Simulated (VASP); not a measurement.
## K2Se: band edges, masses and strain

Aim: the gap of K2Se, the masses at its band edges and their response to strain. The start is a cell from a database of measured crystal structures.

Main program and level: VASP 6.6.1; LDA; plane waves and PAW (K_sv, Se), in the first sound run; inputs show where later runs differ.

This is a report of a sequence of runs, with most program output left out.

### 1. The starting structure

Symmetry: Fm-3m, No. 225, cubic system. The conventional cell has a = 7.676 Å, b = 7.676 Å, c = 7.676 Å, α = 90.00°, β = 90.00°, γ = 90.00°. K has 4 Se at 3.32 Å nearest. Nearest to Se lie 8 K at 3.32 Å. Farther neighbours and most contacts between anions are not listed.

Structure file:

```xyz
3
Lattice="0.0000 3.8380 3.8380 3.8380 0.0000 3.8380 3.8380 3.8380 0.0000" Properties=species:S:1:pos:R:3 pbc="T T T"
K     1.9190    1.9190    1.9190
K     5.7570    5.7570    5.7570
Se    0.0000    0.0000    0.0000
```

### 2. Relaxation of the atoms

The cell is kept as given; the atoms are relaxed first, so that no residual force shifts the band edges.

The input, INCAR:

```
SYSTEM = K2Se
PREC = Accurate
ENCUT = 400
EDIFF = 1E-06
NELM = 100
ISMEAR = 0
SIGMA = 0.02
LREAL = .FALSE.
ALGO = Normal
GGA = CA
NBANDS = 18
LORBIT = 11
LWAVE = .FALSE.
LCHARG = .FALSE.
KPAR = 4
IBRION = 2
NSW = 40
ISIF = 2
EDIFFG = -0.005
```

The input, POSCAR:

```
K2Se
1.0
    0.0000000000      3.8380000000      3.8380000000
    3.8380000000      0.0000000000      3.8380000000
    3.8380000000      3.8380000000      0.0000000000
K Se
2 1
Direct
    0.2500000000      0.2500000000      0.2500000000
    0.7500000000      0.7500000000      0.7500000000
    0.0000000000      0.0000000000      0.0000000000
```

The input, KPOINTS:

```
Automatic mesh
0
Gamma
6 6 6
0 0 0
```

Potentials, in the order of the species: K_sv and Se (LDA family, release 64).

Command:

```console
$ mpirun -np 4 vasp_std
```

The job ended after 15 s (4 MPI ranks of AMD EPYC 7R43, shared host; peak memory 0.58 GiB; 56 s of CPU time).

The gap is read on the k-mesh alone, so it is an upper bound where the band edges lie off the mesh. The run keeps the 48 symmetry operations of its start, so it cannot find a distortion of lower symmetry.

The forces vanish from the start, and no atom moves.

Numbers from this step:

```
SCF cycles                     : 14
electrons                      : 24
bands                          : 18
irreducible k-points           : 16
symmetry operations            : 48
free energy (TOTEN)            : -9.861 eV
Fermi energy                   : -0.7746 eV
pressure                       : -1.437 GPa
metallic                       : no
valence top at k               : 0.5, 0.5, 0
conduction bottom at k         : 0, 0, 0
least direct gap at k          : 0, 0, 0
gap on the k-mesh              : 1.905 eV
least direct gap on the k-mesh : 2.046 eV
```

### 3. Bands on a dense mesh

A dense even mesh and a path are solved together, since either alone can miss a band edge.

INCAR, as its differences from that of step 2:

```diff
@@ -10,3 +10,3 @@
 GGA = CA
-NBANDS = 18
+NBANDS = 25
 LORBIT = 11
@@ -15,5 +15,2 @@
 KPAR = 4
-IBRION = 2
-NSW = 40
 ISIF = 2
-EDIFFG = -0.005
```

POSCAR is that of step 2.

The input, KPOINTS:

```
Automatic mesh
0
Gamma
10 10 10
0 0 0
```

The input, KPOINTS_OPT:

```
Line mode
24
Line-mode
Reciprocal
  0.00000000   0.00000000   0.00000000 GAMMA
  0.50000000   0.00000000   0.50000000 X

  0.50000000   0.00000000   0.50000000 X
  0.50000000   0.25000000   0.75000000 W

  0.50000000   0.25000000   0.75000000 W
  0.37500000   0.37500000   0.75000000 K

  0.37500000   0.37500000   0.75000000 K
  0.00000000   0.00000000   0.00000000 GAMMA

  0.00000000   0.00000000   0.00000000 GAMMA
  0.50000000   0.50000000   0.50000000 L

  0.50000000   0.50000000   0.50000000 L
  0.62500000   0.25000000   0.62500000 U

  0.62500000   0.25000000   0.62500000 U
  0.50000000   0.25000000   0.75000000 W

  0.50000000   0.25000000   0.75000000 W
  0.50000000   0.50000000   0.50000000 L

  0.50000000   0.50000000   0.50000000 L
  0.37500000   0.37500000   0.75000000 K

  0.62500000   0.25000000   0.62500000 U
  0.50000000   0.00000000   0.50000000 X
```

Command:

```console
$ mpirun -np 4 vasp_std
```

It took 2 min on 4 MPI ranks; peak memory 0.95 GiB.

This step gave:

```yaml
scf_cycles: 15
bands: 25
irreducible_k_points: 47
fermi_energy: -0.7864 eV
pressure: -1.436 GPa
least_gap_on_mesh_and_path: 1.904 eV
least_direct_gap_on_mesh_and_path: 2.046 eV
```

The electronic bands at the labelled points (eV, zero at the valence-band top; v1 is the highest filled band, c1 the lowest empty one):

```tsv
point	v3	v2	v1	c1	c2	c3	c4
Γ	-0.14	-0.14	-0.14	1.90	5.15	5.15	7.16
0.48 of the way	-0.60	-0.07	-0.07	3.22	4.62	5.54	5.92
X	-0.81	0.00	0.00	3.19	4.74	6.20	6.33
0.48 of the way	-0.71	-0.12	-0.01	3.29	4.89	5.94	6.39
W	-0.42	-0.42	-0.02	3.43	5.33	5.33	6.14
0.48 of the way	-0.55	-0.30	-0.02	3.43	5.07	5.64	6.17
K	-0.60	-0.24	0.00	3.44	4.94	5.93	6.21
0.52 of the way	-0.54	-0.13	-0.07	3.32	5.00	5.16	6.34
Γ	-0.14	-0.14	-0.14	1.90	5.15	5.15	7.16
0.48 of the way	-0.51	-0.09	-0.09	2.94	5.20	5.20	6.08
L	-0.70	-0.03	-0.03	4.28	4.51	5.36	5.36
0.52 of the way	-0.60	-0.21	-0.02	3.90	4.74	5.60	5.62
U	-0.60	-0.24	0.00	3.44	4.94	5.93	6.21
0.48 of the way	-0.56	-0.29	-0.01	3.44	5.05	5.67	6.18
W	-0.42	-0.42	-0.02	3.43	5.33	5.33	6.14
0.48 of the way	-0.56	-0.26	-0.02	3.80	4.88	5.54	5.71
L	-0.70	-0.03	-0.03	4.28	4.51	5.36	5.36
0.48 of the way	-0.61	-0.19	-0.02	3.96	4.69	5.58	5.59
K	-0.60	-0.24	0.00	3.44	4.94	5.93	6.21
jump to U	-0.60	-0.24	0.00	3.44	4.94	5.93	6.21
0.48 of the way	-0.75	-0.08	0.00	3.26	4.82	6.16	6.23
X	-0.81	0.00	0.00	3.19	4.74	6.20	6.33
```

Of the projections kept (K, Se), the largest for each band there; the rest of the weight can lie on other orbitals:

```tsv
point	v3	v2	v1	c1	c2	c3	c4
Γ	Se 0.93	Se 0.93	Se 0.93	K 0.51	K 0.94	K 0.94	K 0.71
X	Se 0.90	Se 0.92	Se 0.92	K 0.91	K 0.91	K 1.00	Se 0.65
W	Se 0.91	Se 0.91	Se 0.91	K 0.79	K 0.70	K 0.70	K 0.86
K	Se 0.90	Se 0.90	Se 0.92	K 0.79	K 0.76	K 0.50	K 0.90
Γ	Se 0.93	Se 0.93	Se 0.93	K 0.51	K 0.94	K 0.94	K 0.71
L	Se 0.88	Se 0.93	Se 0.93	K 0.68	Se 0.61	K 0.91	K 0.91
```

At this level the gap is 1.90 eV.

On this path the gap is indirect, 1.90 eV, with the valence top at X and the conduction bottom at Γ. The least direct gap is 2.05 eV.

### 4. Effective masses

Masses follow from the curvature at each edge; two step lengths test the parabola and the numerical noise.

The input, INCAR:

```
SYSTEM = K2Se
PREC = Accurate
ENCUT = 400
EDIFF = 1E-08
NELM = 100
ISMEAR = 0
SIGMA = 0.02
LREAL = .FALSE.
ALGO = Normal
GGA = CA
NBANDS = 18
LORBIT = 11
LWAVE = .FALSE.
LCHARG = .FALSE.
KPAR = 4
```

POSCAR is that of step 3.

The input, KPOINTS:

```
Automatic mesh
0
Gamma
6 6 6
0 0 0
```

The input, KPOINTS_OPT:

```
points round the band edges
26
Reciprocal
  0.5000000000   0.5000000000   0.0000000000 1
  0.0000000000   0.0000000000   0.0000000000 1
  0.5000000000   0.4951133066  -0.0048866934 1
  0.5000000000   0.5048866934   0.0048866934 1
  0.4951133066   0.5000000000  -0.0048866934 1
  0.5048866934   0.5000000000   0.0048866934 1
  0.4951133066   0.4951133066   0.0000000000 1
  0.5048866934   0.5048866934   0.0000000000 1
  0.5000000000   0.4816748999  -0.0183251001 1
  0.5000000000   0.5183251001   0.0183251001 1
  0.4816748999   0.5000000000  -0.0183251001 1
  0.5183251001   0.5000000000   0.0183251001 1
  0.4816748999   0.4816748999   0.0000000000 1
  0.5183251001   0.5183251001   0.0000000000 1
  0.0000000000  -0.0048866934  -0.0048866934 1
  0.0000000000   0.0048866934   0.0048866934 1
 -0.0048866934   0.0000000000  -0.0048866934 1
  0.0048866934   0.0000000000   0.0048866934 1
 -0.0048866934  -0.0048866934   0.0000000000 1
  0.0048866934   0.0048866934   0.0000000000 1
  0.0000000000  -0.0183251001  -0.0183251001 1
  0.0000000000   0.0183251001   0.0183251001 1
 -0.0183251001   0.0000000000  -0.0183251001 1
  0.0183251001   0.0000000000   0.0183251001 1
 -0.0183251001  -0.0183251001   0.0000000000 1
  0.0183251001   0.0183251001   0.0000000000 1
```

Command:

```console
$ mpirun -np 4 vasp_std
```

The job ended after 20 s (4 MPI ranks; peak memory 0.63 GiB).

Numbers from this step:

```
SCF cycles           : 16
bands                : 18
irreducible k-points : 16
Fermi energy         : -0.7759 eV
pressure             : -1.435 GPa
```

Central differences; holes have negative curvature. Effective masses along the Cartesian axes:

```tsv
edge	band from the gap	direction	step (Å⁻¹)	mass (electron masses)
VBM	-1	x	0.008	-11.46
VBM	-2	x	0.008	-1.145
VBM	-1	y	0.008	-11.46
VBM	-2	y	0.008	-1.145
VBM	-1	z	0.008	-8.008
VBM	-2	z	0.008	-8.008
VBM	-1	x	0.03	-11.36
VBM	-2	x	0.03	-1.147
VBM	-1	y	0.03	-11.36
VBM	-2	y	0.03	-1.147
VBM	-1	z	0.03	-8.007
VBM	-2	z	0.03	-8.007
CBM	1	x	0.008	0.3009
CBM	1	y	0.008	0.3009
CBM	1	z	0.008	0.3009
CBM	1	x	0.03	0.3021
CBM	1	y	0.03	0.3021
CBM	1	z	0.03	0.3021
```

The run ends at a pressure of -1.44 GPa.

### 5. Bands with spin-orbit coupling

This step: LDA, spin-orbit coupling; plane waves and PAW (K_sv, Se) (VASP 6.6.1).

Spin-orbit coupling can split and shift the band edges, more so for heavy elements, so the bands are solved again with spinors.

The input, INCAR:

```
SYSTEM = K2Se
PREC = Accurate
ENCUT = 400
EDIFF = 1E-06
NELM = 100
ISMEAR = 0
SIGMA = 0.02
LREAL = .FALSE.
ALGO = Normal
GGA = CA
LNONCOLLINEAR = .TRUE.
MAGMOM = 0 0 0 0 0 0 0 0 0
NBANDS = 36
GGA_COMPAT = .FALSE.
LASPH = .TRUE.
LSORBIT = .TRUE.
LORBIT = 11
LWAVE = .FALSE.
LCHARG = .FALSE.
KPAR = 4
ISIF = 2
```

POSCAR is that of step 4.

KPOINTS is that of step 4.

The input, KPOINTS_OPT:

```
Line mode
16
Line-mode
Reciprocal
  0.00000000   0.00000000   0.00000000 GAMMA
  0.50000000   0.00000000   0.50000000 X

  0.50000000   0.00000000   0.50000000 X
  0.50000000   0.25000000   0.75000000 W

  0.50000000   0.25000000   0.75000000 W
  0.37500000   0.37500000   0.75000000 K

  0.37500000   0.37500000   0.75000000 K
  0.00000000   0.00000000   0.00000000 GAMMA

  0.00000000   0.00000000   0.00000000 GAMMA
  0.50000000   0.50000000   0.50000000 L

  0.50000000   0.50000000   0.50000000 L
  0.62500000   0.25000000   0.62500000 U

  0.62500000   0.25000000   0.62500000 U
  0.50000000   0.25000000   0.75000000 W

  0.50000000   0.25000000   0.75000000 W
  0.50000000   0.50000000   0.50000000 L

  0.50000000   0.50000000   0.50000000 L
  0.37500000   0.37500000   0.75000000 K

  0.62500000   0.25000000   0.62500000 U
  0.50000000   0.00000000   0.50000000 X
```

Command:

```console
$ mpirun -np 4 vasp_ncl
```

It took 3.4 min on 4 MPI ranks; peak memory 1.4 GiB; 14 min of CPU time.

LASPH is switched on together with spin-orbit coupling, so the change from the scalar run holds both.

Numbers from this step:

```yaml
scf_cycles: 15
bands: 36
free_energy_toten: -9.890 eV
fermi_energy: -0.6297 eV
pressure: -1.428 GPa
least_gap_on_mesh_and_path: 1.810 eV
least_direct_gap_on_mesh_and_path: 1.949 eV
```

The spin moment in the PAW sphere vanishes on all atoms.

On-site spin-orbit energy by atom:

```tsv
atom	on-site spin-orbit energy (eV)
K1	-0.0089
K2	-0.0089
Se3	-0.0401
```

The electronic bands at the labelled points (eV, zero at the valence-band top; v1 is the highest filled band, c1 the lowest empty one):

```tsv
point	v4	v3	v2	v1	c1	c2	c3	c4
Γ	-0.14	-0.14	-0.14	-0.14	1.81	1.81	5.05	5.05
0.47 of the way	-0.24	-0.24	-0.07	-0.07	3.08	3.08	4.54	4.54
X	-0.17	-0.17	0.00	0.00	3.09	3.09	4.64	4.64
0.47 of the way	-0.24	-0.24	-0.05	-0.05	3.19	3.19	4.78	4.78
W	-0.43	-0.43	-0.09	-0.09	3.34	3.34	5.22	5.22
0.47 of the way	-0.38	-0.38	-0.08	-0.08	3.34	3.34	4.98	4.98
K	-0.34	-0.34	-0.06	-0.06	3.34	3.34	4.85	4.85
0.47 of the way	-0.28	-0.28	-0.09	-0.09	3.43	3.43	4.82	4.82
Γ	-0.14	-0.14	-0.14	-0.14	1.81	1.81	5.05	5.05
0.47 of the way	-0.25	-0.25	-0.09	-0.09	2.81	2.81	5.10	5.10
L	-0.21	-0.21	-0.03	-0.03	4.18	4.18	4.42	4.42
0.53 of the way	-0.32	-0.32	-0.07	-0.07	3.79	3.79	4.67	4.67
U	-0.34	-0.34	-0.06	-0.06	3.34	3.34	4.85	4.85
0.47 of the way	-0.37	-0.37	-0.08	-0.08	3.34	3.34	4.95	4.95
W	-0.43	-0.43	-0.09	-0.09	3.34	3.34	5.22	5.22
0.47 of the way	-0.36	-0.36	-0.08	-0.08	3.69	3.69	4.80	4.80
L	-0.21	-0.21	-0.03	-0.03	4.18	4.18	4.42	4.42
0.47 of the way	-0.30	-0.30	-0.07	-0.07	3.88	3.88	4.58	4.58
K	-0.34	-0.34	-0.06	-0.06	3.34	3.34	4.85	4.85
jump to U	-0.34	-0.34	-0.06	-0.06	3.34	3.34	4.85	4.85
0.47 of the way	-0.22	-0.22	-0.03	-0.03	3.17	3.17	4.73	4.73
X	-0.17	-0.17	0.00	0.00	3.09	3.09	4.64	4.64
```

Of the projections kept (K, Se), the largest for each band there; the rest of the weight can lie on other orbitals:

```tsv
point	v4	v3	v2	v1	c1	c2	c3	c4
Γ	Se 0.93	Se 0.93	Se 0.93	Se 0.93	K 0.51	K 0.51	K 0.94	K 0.94
X	Se 0.92	Se 0.92	Se 0.92	Se 0.92	K 0.91	K 0.91	K 0.91	K 0.91
W	Se 0.90	Se 0.90	Se 0.91	Se 0.91	K 0.79	K 0.79	K 0.69	K 0.69
K	Se 0.90	Se 0.90	Se 0.92	Se 0.92	K 0.79	K 0.79	K 0.76	K 0.76
Γ	Se 0.93	Se 0.93	Se 0.93	Se 0.93	K 0.51	K 0.51	K 0.94	K 0.94
L	Se 0.93	Se 0.93	Se 0.93	Se 0.93	K 0.68	K 0.68	Se 0.61	Se 0.61
```

### 6. Effective masses with spin-orbit coupling

The masses are taken again with the coupling, at the edges of the step before.

INCAR, as its differences from that of step 5:

```diff
@@ -3,3 +3,3 @@
 ENCUT = 400
-EDIFF = 1E-06
+EDIFF = 1E-08
 NELM = 100
@@ -20,2 +20 @@
 KPAR = 4
-ISIF = 2
```

POSCAR is that of step 5.

KPOINTS is that of step 5.

The input, KPOINTS_OPT:

```
points round the band edges
26
Reciprocal
  0.5000000000   0.5000000000   0.0000000000 1
  0.0000000000   0.0000000000   0.0000000000 1
  0.5000000000   0.4951133066  -0.0048866934 1
  0.5000000000   0.5048866934   0.0048866934 1
  0.4951133066   0.5000000000  -0.0048866934 1
  0.5048866934   0.5000000000   0.0048866934 1
  0.4951133066   0.4951133066   0.0000000000 1
  0.5048866934   0.5048866934   0.0000000000 1
  0.5000000000   0.4816748999  -0.0183251001 1
  0.5000000000   0.5183251001   0.0183251001 1
  0.4816748999   0.5000000000  -0.0183251001 1
  0.5183251001   0.5000000000   0.0183251001 1
  0.4816748999   0.4816748999   0.0000000000 1
  0.5183251001   0.5183251001   0.0000000000 1
  0.0000000000  -0.0048866934  -0.0048866934 1
  0.0000000000   0.0048866934   0.0048866934 1
 -0.0048866934   0.0000000000  -0.0048866934 1
  0.0048866934   0.0000000000   0.0048866934 1
 -0.0048866934  -0.0048866934   0.0000000000 1
  0.0048866934   0.0048866934   0.0000000000 1
  0.0000000000  -0.0183251001  -0.0183251001 1
  0.0000000000   0.0183251001   0.0183251001 1
 -0.0183251001   0.0000000000  -0.0183251001 1
  0.0183251001   0.0000000000   0.0183251001 1
 -0.0183251001  -0.0183251001   0.0000000000 1
  0.0183251001   0.0183251001   0.0000000000 1
```

Command:

```console
$ mpirun -np 4 vasp_ncl
```

Wall time 81 s (4 MPI ranks); peak memory 1.4 GiB; 5.3 min of CPU time.

Numbers from this step:

* SCF cycles: 17
* Fermi energy: -0.6303 eV
* pressure: -1.430 GPa

The spin moment in the PAW sphere vanishes on all atoms.

On-site spin-orbit energy by atom:

```tsv
atom	on-site spin-orbit energy (eV)
K1	-0.0089
K2	-0.0089
Se3	-0.0401
```

Central differences; holes have negative curvature. Effective masses along the Cartesian axes:

```tsv
edge	band from the gap	direction	step (Å⁻¹)	mass (electron masses)
VBM	-1	x	0.008	-2.013
VBM	-2	x	0.008	-2.013
VBM	-1	y	0.008	-2.013
VBM	-2	y	0.008	-2.013
VBM	-1	z	0.008	-8.188
VBM	-2	z	0.008	-8.188
VBM	-1	x	0.03	-2.026
VBM	-2	x	0.03	-2.026
VBM	-1	y	0.03	-2.026
VBM	-2	y	0.03	-2.026
VBM	-1	z	0.03	-8.19
VBM	-2	z	0.03	-8.19
CBM	1	x	0.008	0.3001
CBM	2	x	0.008	0.3001
CBM	1	y	0.008	0.3001
CBM	2	y	0.008	0.3001
CBM	1	z	0.008	0.3001
CBM	2	z	0.008	0.3001
CBM	1	x	0.03	0.3014
CBM	2	x	0.03	0.3014
CBM	1	y	0.03	0.3014
CBM	2	y	0.03	0.3014
CBM	1	z	0.03	0.3014
CBM	2	z	0.03	0.3014
```

### 7. Dielectric tensor, Born charges and zone-centre modes

This step: LDA; plane waves and PAW (K_sv, Se) (VASP 6.6.1).

Perturbation theory gives the screening, the Born charges and the zone-centre modes; it wants a tight threshold.

The input, INCAR:

```
SYSTEM = K2Se
PREC = Accurate
ENCUT = 400
EDIFF = 1E-08
NELM = 100
ISMEAR = 0
SIGMA = 0.02
LREAL = .FALSE.
ALGO = Normal
GGA = CA
NBANDS = 18
LORBIT = 11
LWAVE = .FALSE.
LCHARG = .FALSE.
KPAR = 4
IBRION = 8
LEPSILON = .TRUE.
```

POSCAR is that of step 6.

The input, KPOINTS:

```
Automatic mesh
0
Gamma
10 10 10
0 0 0
```

Command:

```console
$ mpirun -np 4 vasp_std
```

It took 14 min on 4 MPI ranks; peak memory 2.5 GiB; 56 min of CPU time.

Energies printed during the response cycles are not total energies of the cell.

This step gave:

```
bands                     : 18
irreducible k-points      : 47
pressure of the cell      : -1.435 GPa
largest force of the cell : 0 eV/Å
Fermi energy              : -0.7779 eV
```

Electronic dielectric tensor with local fields:

```
3.42 0.00 0.00
0.00 3.42 0.00
0.00 0.00 3.42
```

Ionic part of the static dielectric tensor:

```
3.21 0.00 0.00
0.00 3.21 0.00
0.00 0.00 3.21
```

Born effective charge (e), principal values of the symmetric part by kind of site:

```tsv
atom	atoms with these values	low	middle	high	mean
K1	2	0.95	0.95	0.95	0.95
Se3	1	-1.91	-1.91	-1.91	-1.91
```

In full for K1:

```
0.95 0.00 0.00
0.00 0.95 0.00
0.00 0.00 0.95
```

Lines of the infrared spectrum (strongest = 100):

```tsv
position (cm⁻¹)	lines merged	squared mode dipole, relative
112	3	100
113	3	0.0
```

Transverse limit, no LO-TO splitting. Modes at Γ, with each element's share of the kinetic energy:

```tsv
mode	frequency (cm⁻¹)	symmetry	IR	K %	Se %
1	-0.1	acoustic	3.8e-8	50	50
2	-0.1	acoustic	3.8e-8	50	50
3	-0.1	acoustic	3.8e-8	50	50
4	112.3	T1u	0.093	50	50
5	112.3	T1u	0.093	50	50
6	112.3	T1u	0.093	50	50
7	113.4	T2g	0	100	0
8	113.4	T2g	0	100	0
9	113.4	T2g	0	100	0
```

Displacements in mode 6 (112.3 cm⁻¹), the largest set to 1:
```
K1   0.36  1.00  0.00
K2   0.36  1.00  0.00
Se3 -0.35 -0.99  0.00
```

Displacements in mode 9 (113.4 cm⁻¹), the largest set to 1:
```
K1  -0.08  1.00  0.89
K2   0.08 -1.00 -0.89
Se3  0.00  0.00  0.00
```

### 8. Bands on the mesh of the strain series

The unstrained gap is taken on the mesh of the strained cells, so that mesh errors cancel.

The input, INCAR:

```
SYSTEM = K2Se
PREC = Accurate
ENCUT = 400
EDIFF = 1E-06
NELM = 100
ISMEAR = 0
SIGMA = 0.02
LREAL = .FALSE.
ALGO = Normal
GGA = CA
NBANDS = 25
LORBIT = 11
LWAVE = .FALSE.
LCHARG = .FALSE.
KPAR = 4
ISIF = 2
```

POSCAR is that of step 7.

The input, KPOINTS:

```
Automatic mesh
0
Gamma
6 6 6
0 0 0
```

The input, KPOINTS_OPT:

```
Line mode
16
Line-mode
Reciprocal
  0.00000000   0.00000000   0.00000000 GAMMA
  0.50000000   0.00000000   0.50000000 X

  0.50000000   0.00000000   0.50000000 X
  0.50000000   0.25000000   0.75000000 W

  0.50000000   0.25000000   0.75000000 W
  0.37500000   0.37500000   0.75000000 K

  0.37500000   0.37500000   0.75000000 K
  0.00000000   0.00000000   0.00000000 GAMMA

  0.00000000   0.00000000   0.00000000 GAMMA
  0.50000000   0.50000000   0.50000000 L

  0.50000000   0.50000000   0.50000000 L
  0.62500000   0.25000000   0.62500000 U

  0.62500000   0.25000000   0.62500000 U
  0.50000000   0.25000000   0.75000000 W

  0.50000000   0.25000000   0.75000000 W
  0.50000000   0.50000000   0.50000000 L

  0.50000000   0.50000000   0.50000000 L
  0.37500000   0.37500000   0.75000000 K

  0.62500000   0.25000000   0.62500000 U
  0.50000000   0.00000000   0.50000000 X
```

Command:

```console
$ mpirun -np 4 vasp_std
```

Wall time 74 s (4 MPI ranks); peak memory 0.7 GiB.

This step gave:

```yaml
scf_cycles: 15
bands: 25
irreducible_k_points: 16
free_energy_toten: -9.861 eV
fermi_energy: -0.6808 eV
pressure: -1.436 GPa
least_gap_on_mesh_and_path: 1.904 eV
least_direct_gap_on_mesh_and_path: 2.046 eV
```

The electronic bands at the labelled points (eV, zero at the valence-band top; v1 is the highest filled band, c1 the lowest empty one):

```tsv
point	v3	v2	v1	c1	c2	c3	c4
Γ	-0.14	-0.14	-0.14	1.90	5.15	5.15	7.16
0.47 of the way	-0.58	-0.08	-0.08	3.18	4.64	5.52	5.97
X	-0.81	0.00	0.00	3.19	4.74	6.20	6.33
0.47 of the way	-0.71	-0.11	-0.01	3.29	4.88	5.95	6.39
W	-0.42	-0.42	-0.02	3.43	5.33	5.33	6.14
0.47 of the way	-0.55	-0.30	-0.02	3.43	5.08	5.63	6.17
K	-0.60	-0.24	0.00	3.44	4.94	5.93	6.21
0.47 of the way	-0.56	-0.15	-0.06	3.52	4.91	5.20	6.19
Γ	-0.14	-0.14	-0.14	1.90	5.15	5.15	7.16
0.47 of the way	-0.50	-0.09	-0.09	2.90	5.19	5.19	6.12
L	-0.70	-0.03	-0.03	4.28	4.51	5.36	5.36
0.53 of the way	-0.59	-0.22	-0.02	3.89	4.76	5.60	5.63
U	-0.60	-0.24	0.00	3.44	4.94	5.93	6.21
0.47 of the way	-0.56	-0.29	-0.01	3.44	5.05	5.68	6.18
W	-0.42	-0.42	-0.02	3.43	5.33	5.33	6.14
0.47 of the way	-0.56	-0.26	-0.02	3.78	4.90	5.53	5.72
L	-0.70	-0.03	-0.03	4.28	4.51	5.36	5.36
0.47 of the way	-0.61	-0.18	-0.02	3.98	4.67	5.57	5.59
K	-0.60	-0.24	0.00	3.44	4.94	5.93	6.21
jump to U	-0.60	-0.24	0.00	3.44	4.94	5.93	6.21
0.47 of the way	-0.74	-0.08	0.00	3.26	4.82	6.16	6.23
X	-0.81	0.00	0.00	3.19	4.74	6.20	6.33
```

Of the projections kept (K, Se), the largest for each band there; the rest of the weight can lie on other orbitals:

(Unchanged from step 3.)

The value for the least gap on mesh and path stays at 1.90 eV, as in step 3 (changed since: k-mesh 6×6×6 and points per path segment 16).

(Part 1 of 2 ends here.)

[Lines on the potential files, build, host, timing and source positions are cut from VASP's logs without a mark.]

[Logs are printed without paths, hosts, clocks, repeated set-up lines and the standing remarks that a program may print on its own settings, such as how far it seeks lower states.]

[Hosts, paths, dates, database ids (printed as entryN), source tags and the programs' standing remarks are cut or masked in the printed files.]

[In band tables of VASP the shares of atoms and orbitals are scaled to a sum of 1 inside the atoms' spheres.]
